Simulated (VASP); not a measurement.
# NaF (Fm-3m) in VASP: single point with B3LYP

Aim: the single point of NaF with B3LYP.

All numbers are computed with VASP 6.6.1; they aren't measurements. Logs are shortened: lines on timing, memory, paths and dates and some standing lists are left out, and cuts for length are marked.

## (1) The cell of the first run

It takes space group Fm-3m (No. 225, cubic). Conventional cell: a = 4.634 Å, b = 4.634 Å, c = 4.634 Å, α = 90.00°, β = 90.00°, γ = 90.00°. Na (site symmetry m-3m) has 6 F at 2.32 Å within 3.1 Å. Within 3.1 Å of F (site symmetry m-3m) lie 6 Na at 2.32 Å.

## (2) Single point, B3LYP

POSCAR

```
NaF
1.0
    0.0000000000      2.3170000000      2.3170000000
    2.3170000000      0.0000000000      2.3170000000
    2.3170000000      2.3170000000      0.0000000000
Na F
1 1
Direct
    0.0000000000      0.0000000000      0.0000000000
    0.5000000000      0.5000000000      0.5000000000
```

INCAR.step1

```
PREC = Accurate ; ENCUT = 520
EDIFF = 1E-5 ; ISMEAR = 0
SIGMA = 0.02 ; LREAL = False
LASPH = True ; NELM = 80
ALGO = Normal ; ISIF = 2
LWAVE = True ; LCHARG = False
NBANDS = 14 ; GGA = PE
LUSENCCL = False
```

INCAR.step2

```
PREC = Accurate ; ENCUT = 520
EDIFF = 1E-7 ; ISMEAR = 0
SIGMA = 0.02 ; LREAL = False
LASPH = True ; NELM = 80
ALGO = Normal ; ISIF = 2
LWAVE = False ; LCHARG = False
GGA = B3 ; LHFCALC = True
AEXX = 0.2 ; AGGAX = 0.72
AGGAC = 0.81 ; ALDAC = 0.19
PRECFOCK = Normal ; NBANDS = 14
ISTART = 1 ; LUSENCCL = False
```

KPOINTS

```
regular mesh
0
Gamma
  6 6 6
```

Potentials or basis: VASP PAW PBE potentials, release 64 (Na_pv, F).

Run with:

```bash
cat potpaw_PBE.64/Na_pv/POTCAR potpaw_PBE.64/F/POTCAR > POTCAR
cp INCAR.step1 INCAR
mpirun -np 1 vasp_std > vasp.out
cp INCAR.step2 INCAR
mpirun -np 1 vasp_std > vasp.out
```

OUTCAR:

```text
PREC = Accurate
   ENCUT = 520
   EDIFF = 1E-7
   ISMEAR = 0
   LREAL = False
   LASPH = True
   NELM = 80
   ISIF = 2
   GGA = B3
   LHFCALC = True
   AEXX = 0.2
   PRECFOCK = Normal
   ISTART = 1

 ion  position               nearest neighbor table
   1  0.000  0.000  0.000-   2 2.32   2 2.32   2 2.32   2 2.32   2 2.32   2 2.32
   2  0.500  0.500  0.500-   1 2.32   1 2.32   1 2.32   1 2.32   1 2.32   1 2.32

  LATTYP: Found a face centered cubic cell.
 ALAT       =     4.6340000000

  Lattice vectors:

 A1 = (   0.0000000000,   2.3170000000,   2.3170000000)
 A2 = (   2.3170000000,   0.0000000000,   2.3170000000)
 A3 = (   2.3170000000,   2.3170000000,   0.0000000000)

Analysis of symmetry for initial positions (statically):
=====================================================================
 Subroutine PRICEL returns:
 Original cell was already a primitive cell.

 Routine SETGRP: Setting up the symmetry group for a
 face centered cubic supercell.

 Subroutine GETGRP returns: Found 48 space group operations
 (whereof 48 operations were pure point group operations)
 out of a pool of 48 trial point group operations.

The static configuration has the point symmetry O_h .

Analysis of symmetry for dynamics (positions and initial velocities):
=====================================================================
 Subroutine PRICEL returns:
 Original cell was already a primitive cell.

 Routine SETGRP: Setting up the symmetry group for a
 face centered cubic supercell.

 Subroutine GETGRP returns: Found 48 space group operations
 (whereof 48 operations were pure point group operations)
 out of a pool of 48 trial point group operations.

The dynamic configuration has the point symmetry O_h .

 Subroutine INISYM returns: Found 48 space group operations
 (whereof 48 operations are pure point group operations),
 and found     1 'primitive' translations

----------------------------------------------------------------------------------------

                                     Primitive cell

  volume of cell :      24.8776

  direct lattice vectors                    reciprocal lattice vectors
     0.000000000  2.317000000  2.317000000    -0.215796288  0.215796288  0.215796288
     2.317000000  0.000000000  2.317000000     0.215796288 -0.215796288  0.215796288
     2.317000000  2.317000000  0.000000000     0.215796288  0.215796288 -0.215796288

  length of vectors
     3.276732824  3.276732824  3.276732824     0.373770135  0.373770135  0.373770135

  position of ions in fractional coordinates (direct lattice)
     0.000000000  0.000000000  0.000000000
     0.500000000  0.500000000  0.500000000

  ion indices of the primitive-cell ions
   primitive index   ion index
                 1           1
                 2           2

----------------------------------------------------------------------------------------

 KPOINTS: regular mesh

Automatic generation of k-mesh.
 Grid dimensions read from file:
 generate k-points for:    6    6    6

 Generating k-lattice:

  Cartesian coordinates                     Fractional coordinates (reciprocal lattice)
    -0.035966048  0.035966048  0.035966048     0.166666667  0.000000000  0.000000000
     0.035966048 -0.035966048  0.035966048     0.000000000  0.166666667  0.000000000
     0.035966048  0.035966048 -0.035966048     0.000000000  0.000000000  0.166666667

  Length of vectors
     0.062295023  0.062295023  0.062295023

  Shift w.r.t. Gamma in fractional coordinates (k-lattice)
     0.000000000  0.000000000  0.000000000

 Subroutine IBZKPT returns following result:
 ===========================================

 Found     16 irreducible k-points:

 Following reciprocal coordinates:
            Coordinates               Weight
  0.000000  0.000000  0.000000      1.000000
  0.166667  0.000000  0.000000      8.000000
  0.333333  0.000000  0.000000      8.000000
  0.500000  0.000000  0.000000      4.000000
  0.166667  0.166667  0.000000      6.000000
  0.333333  0.166667  0.000000     24.000000
[... 8 lines left out ...]
 -0.333333  0.333333  0.166667     24.000000
 -0.333333  0.500000  0.166667     12.000000
   k-points           NKPTS =     16   k-points in BZ     NKDIM =    216   number of bands    NBANDS=     14
   number of dos      NEDOS =    301   number of ions     NIONS =      2
   total plane-waves  NPLWV =  13824
   dimension x,y,z NGX =    24 NGY =   24 NGZ =   24
   dimension x,y,z NGXF=    48 NGYF=   48 NGZF=   48
   ions per type =               1   1
   NGX,Y,Z   is equivalent  to a cutoff of  12.18, 12.18, 12.18 a.u.
   NGXF,Y,Z  is equivalent  to a cutoff of  24.35, 24.35, 24.35 a.u.
 SYSTEM =  unknown system
   PREC   = accura    normal or accurate (medium, high low for compatibility)
   ISTART =      1    job   : 0-new  1-cont  2-samecut
   ICHARG =      0    charge: 1-file 2-atom 10-const
   ISPIN  =      1    spin polarized calculation?
   LNONCOLLINEAR =      F non collinear calculations
   LSORBIT =      F    spin-orbit coupling
   LASPH  =      T    aspherical Exc in radial PAW
   ENCUT  =  520.0 eV  38.22 Ry    6.18 a.u.   6.09  6.09  6.09*2*pi/ulx,y,z
   NELM   =     80;   NELMIN=  2; NELMDL=  0     # of ELM steps
   EDIFF  = 0.1E-06   stopping-criterion for ELM
   LREAL  =      F    real-space projection
   EDIFFG = 0.1E-05   stopping-criterion for IOM
   NSW    =      0    number of steps for IOM
   IBRION =     -1    ionic relax: 0-MD 1-quasi-New 2-CG
   NFREE  =      0    steps in history (QN), initial steepest desc. (CG)
   ISIF   =      2    stress and relaxation
   ISYM   =      3    0-nonsym 1-usesym 2-fastsym
   POTIM  = 0.5000    time-step for ionic-motion
   TEBEG  =    0.0;   TEEND  =   0.0 temperature during run
   PSTRESS=    0.0 pullay stress
   NELECT =      14.0000    total number of electrons
   NUPDOWN=      -1.0000    fix difference up-down
   EMIN   =  10.00;   EMAX   =-10.00  energy-range for DOS
   EFERMI =   0.00;   METHOD = LEGACY
   ISMEAR =     0;   SIGMA  =   0.02  broadening in eV -4-tet -1-fermi 0-gaus
   EFERMI_NEDOS =   21; number of points for ismear=-14 and -15
   IALGO  =     38    algorithm
   IMIX   =      1    mixing-type and parameters
     AMIX     =   0.40;   BMIX     =  1.00
     AMIX_MAG =   1.60;   BMIX_MAG =  1.00
  volume/ion in A,a.u.               =      12.44        83.94
  Fermi-wavevector in a.u.,A,eV,Ry     =   1.351600  2.554153 24.855425  1.826822
  Thomas-Fermi vector in A             =   2.479008
   LORBIT       =      0    0 simple, 1 ext, 2 COOP (PROOUT), +10 PAW based schemes
   GGA     = B3    functional components
   LHFCALC =     T    Hartree Fock is set to
   PRECFOCK=normal    Normal, Fast or Accurate (Low or Medium for compatibility)
   ENCUT4O =  -1.0   cutoff for four orbital integrals eV
   NKREDX  =     1    reduce k-point grid by
   NKREDY  =     1    reduce k-point grid by
   NKREDZ  =     1    reduce k-point grid by
   AEXX    =    0.2000 exact exchange contribution
   HFSCREEN=    0.0000 screening length (either q_TF or 0.3 A-1)
   HFSCREENC=   0.0000 screening length for correlation (either q_TF or 0.3 A-1)
   ENCUTFOCK=  -1.0 apply spherical cutoff to Coloumb kernel
   IVDW    =     0    specifies the selected vdW correction
   LEPSILON=     F    determine dielectric tensor
   LRPA    =     F    only Hartree local field effects (RPA)
 non-spin polarized calculation
 Gauss-broadening in eV      SIGMA  =   0.02
  energy-cutoff  :      520.00
  volume of cell :       24.88
 maximum number of plane-waves:       692
  NGX = 20; NGY = 20; NGZ = 20

 number of electron      13.9999982 magnetization

 Free energy of the ion-electron system (eV)
  ---------------------------------------------------
  ext. energy  EPLUGINS =         0.00000000
  ---------------------------------------------------
  free energy    TOTEN  =       -10.33367170 eV

  energy without entropy =      -10.33367170  energy(sigma->0) =      -10.33367170

 E-fermi :  -3.5950     XC(G=0):  -7.6023

 val. band max:       -3.8296695204   @ k =   0.0000   0.0000   0.0000
 cond. band min:       4.8552608319   @ k =   0.0000   0.0000   0.0000
 fundamental gap:      8.6849303523
 Fermi energy:        -3.5949711063

 k-point     1 :       0.0000    0.0000    0.0000
  band No.  band energies     occupation
      1     -24.1036      2.00000
      2     -24.0259      2.00000
      3     -24.0259      2.00000
      4     -24.0259      2.00000
      5      -3.8297      2.00000
      6      -3.8297      2.00000
      7      -3.8297      2.00000
      8       4.8553      0.00000
      9      17.6456      0.00000
     10      17.6456      0.00000
     11      17.6456      0.00000
     12      20.6694      0.00000
     13      22.8046      0.00000
     14      22.8046      0.00000

 k-point     2 :       0.1667    0.0000    0.0000
  band No.  band energies     occupation
      1     -24.4674      2.00000
      2     -24.0287      2.00000
      3     -24.0287      2.00000
      4     -23.6242      2.00000
      5      -4.3104      2.00000
      6      -3.8984      2.00000
      7      -3.8983      2.00000
      8       5.7897      0.00000
      9      15.2053      0.00000
     10      18.0604      0.00000
     11      18.0604      0.00000
     12      21.9260      0.00000
     13      21.9261      0.00000
     14      23.0688      0.00000
[... 207 lines left out ...]
      1     -24.5679      2.00000
      2     -24.0978      2.00000
      3     -24.0746      2.00000
      4     -23.3607      2.00000
      5      -4.9959      2.00000
      6      -4.5841      2.00000
      7      -4.2638      2.00000
      8      11.0935      0.00000
      9      11.6299      0.00000
     10      14.8167      0.00000
     11      16.7607      0.00000
     12      21.3961      0.00000
     13      22.1414      0.00000
     14      26.8153      0.00000

 k-point    16 :      -0.3333    0.5000    0.1667
  band No.  band energies     occupation
      1     -24.3748      2.00000
      2     -24.1386      2.00000
      3     -24.0974      2.00000
      4     -23.5171      2.00000
      5      -4.9460      2.00000
      6      -4.5053      2.00000
      7      -4.3858      2.00000
      8      11.9333      0.00000
      9      11.9555      0.00000
     10      13.2199      0.00000
     11      16.4628      0.00000
     12      20.2533      0.00000
     13      24.8583      0.00000
     14      24.8919      0.00000

------------------------ aborting loop because EDIFF is reached ----------------------------------------

  FORCE on cell =-STRESS in cart. coord.  units (eV):
  Direction    XX          YY          ZZ          XY          YZ          ZX
  --------------------------------------------------------------------------------------
  -------------------------------------------------------------------------------------
  Total        0.0582492      0.0582492      0.0582492     -0.0000000      0.0000000      0.0000000
  in kB        3.7513890      3.7513890      3.7513890     -0.0000000      0.0000000      0.0000000
  external PRESSURE =       3.7513890 kB  Pullay stress =       0.0000000 kB

 VOLUME and BASIS-vectors are now :
 -----------------------------------------------------------------------------
  energy-cutoff  :      520.00
  volume of cell :       24.88
      direct lattice vectors                 reciprocal lattice vectors
     0.000000000  2.317000000  2.317000000    -0.215796288  0.215796288  0.215796288
     2.317000000  0.000000000  2.317000000     0.215796288 -0.215796288  0.215796288
     2.317000000  2.317000000  0.000000000     0.215796288  0.215796288 -0.215796288

 POSITION                                       TOTAL-FORCE (eV/Angst)
 -----------------------------------------------------------------------------------
      0.00000      0.00000      0.00000         0.000000     -0.000000      0.000000
      2.31700      2.31700      2.31700         0.000000      0.000000      0.000000
 -----------------------------------------------------------------------------------
    total drift:                               -0.000000     -0.000000     -0.000000

  FREE ENERGIE OF THE ION-ELECTRON SYSTEM (eV)
  ---------------------------------------------------
  free  energy   TOTEN  =       -10.3336716978 eV

  energy  without entropy=      -10.3336716978  energy(sigma->0) =      -10.33367170
```

Wall time 19 min (1 × NVIDIA H100 80GB with 1 thread of AMD EPYC 7R13 (Zen 3), shared host); peak memory 1.2 GiB.

What came out:

| Quantity | Value |
| --- | --- |
| Free energy | -10.3337 eV |
| Pressure | 0.4 GPa |
| Band gap on the k mesh | 8.69 eV |

Caveat: the PAW data sets were made with another functional, which shifts forces and pressure a little.
